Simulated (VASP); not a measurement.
Wanted: the native input for a VASP 6.6.1 run.

| Quantity | Value |
| --- | --- |
| Task | md scan |
| Functional | PBEsol |
| Potentials or basis | VASP PAW PBE potentials, release 64 (I, Na) |
| Cutoff | 300 eV |
| k mesh | 7 × 7 × 7 |
| Occupations | gaussian, width 0.03 eV |
| Spin | no spin polarisation |
| Mode name | optical mode at Gamma along x |
| Step ang | 0.01 |
| Start ang | -0.04 |
| Mode mass amu | 19.4638 |
| Ladder | scan |
| Ladder role | tight |
| Further INCAR settings | ALGO = Normal; EDIFF = 1e-08; ISYM = 0; IBRION = 0; POTIM = 1; NSW = 9 |

The structure of NaI lies in POSCAR:

```
NaI
1.0
    0.0000000000      3.2364000000      3.2364000000
    3.2364000000      0.0000000000      3.2364000000
    3.2364000000      3.2364000000      0.0000000000
I Na
1 1
Direct
    0.5009478017      0.4990521983      0.4990521983
   -0.0052319042      0.0052319042      0.0052319042

    0.0015337327   0.0000000000   0.0000000000
   -0.0084662673   0.0000000000   0.0000000000
```

The input as run:

INCAR

```
GGA = PS
PREC = Accurate
ENCUT = 300
EDIFF = 1E-8
ALGO = Normal
LREAL = F
LASPH = T
ISMEAR = 0
SIGMA = 0.03
ISYM = 0
LWAVE = F
LCHARG = F
IBRION = 0
SMASS = -2
POTIM = 1
NSW = 9
NELMIN = 4
KPAR = 2
```

KPOINTS

```
Automatic mesh
0
Gamma
  7 7 7
  0 0 0
```

Potentials or basis: VASP PAW PBE potentials, release 64 (I, Na).

Launch:

```bash
$ cat potpaw_PBE.64/I/POTCAR potpaw_PBE.64/Na/POTCAR > POTCAR
$ mpirun -np 2 vasp_std > vasp.out
```

Wall time 48 s on 2 MPI ranks on Intel(R) Xeon(R) 6975P-C (Granite Rapids), with other jobs on the host, peak memory 0.22 GiB a rank.
